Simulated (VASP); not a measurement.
## CuWO4: energy above the lowest point against volume scale, fitted and tested on a withheld row

System: CuWO4, 2 Cu, 2 W and 8 O in the cell. From the study “CuWO4: structure and properties in VASP”.

Method: PBEsol, no spin polarisation; plane waves and PAW (Cu, W, O) (VASP 6.6.1). Settings shared by all rows: PAW datasets (Cu, W, O), PAW release PBE 64, 4×4×4 k-mesh, ENCUT 520 eV, ISMEAR 0, SIGMA 0.05 eV. Spin-orbit coupling is left out, and with elements this heavy it would split and shift bands near the Fermi level. The k-sampling is coarse for a metal, so the Fermi level, pressures and the shape of the cell carry errors. A metal found without U or exact exchange in such a compound may be an artefact of the functional and of the small cell. Magnetism was not tested. No search among competing phases was made, and a listed structure need not be the one stable at ambient conditions. All values are for a static lattice at zero temperature.

Results; the value marked ? is withheld:

| volume scale | energy above the lowest point (meV/atom) |
| --- | --- |
| 0.94 | 35.73 |
| 0.96 | ? |
| 0.98 | 3.97 |
| 1 | 0.00 |
| 1.02 | 2.88 |
| 1.04 | 11.89 |
| 1.06 | 26.39 |

**Question.** Choose a law, fit it, and give the withheld energy above the lowest point (volume scale = 0.96).

**Law.** Energy against volume follows the Birch–Murnaghan form, which is a polynomial in the Eulerian strain: third order, a cubic in t = (V/1)^(−2/3) − 1. In symbols, E = c0 + c1 t + c2 t² + c3 t³, with energy above the lowest point in meV/atom.

**Fit.** Least squares on 6 rows gives c0 = 0.0019877, c1 = 31.3983, c2 = 19191 and c3 = 4964.5.

| volume scale | t | computed | fit | computed − fit |
| --- | --- | --- | --- | --- |
| 0.94 | 0.042113 | 35.73 | 35.730 | 0.000 |
| 0.98 | 0.01356 | 3.97 | 3.969 | 0.001 |
| 1 | 0 | 0.00 | 0.002 | -0.002 |
| 1.02 | -0.013115 | 2.88 | 2.880 | 0.000 |
| 1.04 | -0.025808 | 11.89 | 11.889 | 0.001 |
| 1.06 | -0.038101 | 26.39 | 26.391 | -0.001 |

The slope vanishes at t = -8.18e-4, so the minimum lies at V = 1 × (1 + t)^(−3/2) = 1.001.

Shape and fractional positions are held, so this modulus can lie above that of a cell free to relax.

**Prediction.** At volume scale = 0.96, t = 0.027588, so the law predicts 15.579 meV/atom. The computed value is 15.59 meV/atom, 0.011 above the prediction. The row lies between fitted rows, so this is an interpolation. The miss is 9.7 times the rms residual of the fit, 0.001.

Wall times in the study that this comes from, which may hold more runs than are used here (VASP, SCF, PBEsol, CuWO4, 12 atoms, k-mesh 4×4×4, cutoff 520 eV): 7 runs, 67 to 74 s each, on 8 MPI ranks of AMD EPYC 7R43 (Zen 3), shared host.

[Hosts, paths, dates, database ids (printed as entryN), source tags and the programs' standing remarks are cut or masked in the printed files.]

[A measured line is paired with the nearest computed mode of its activity, which favours agreement.]

[In band tables of VASP the shares of atoms and orbitals are scaled to a sum of 1 inside the atoms' spheres.]
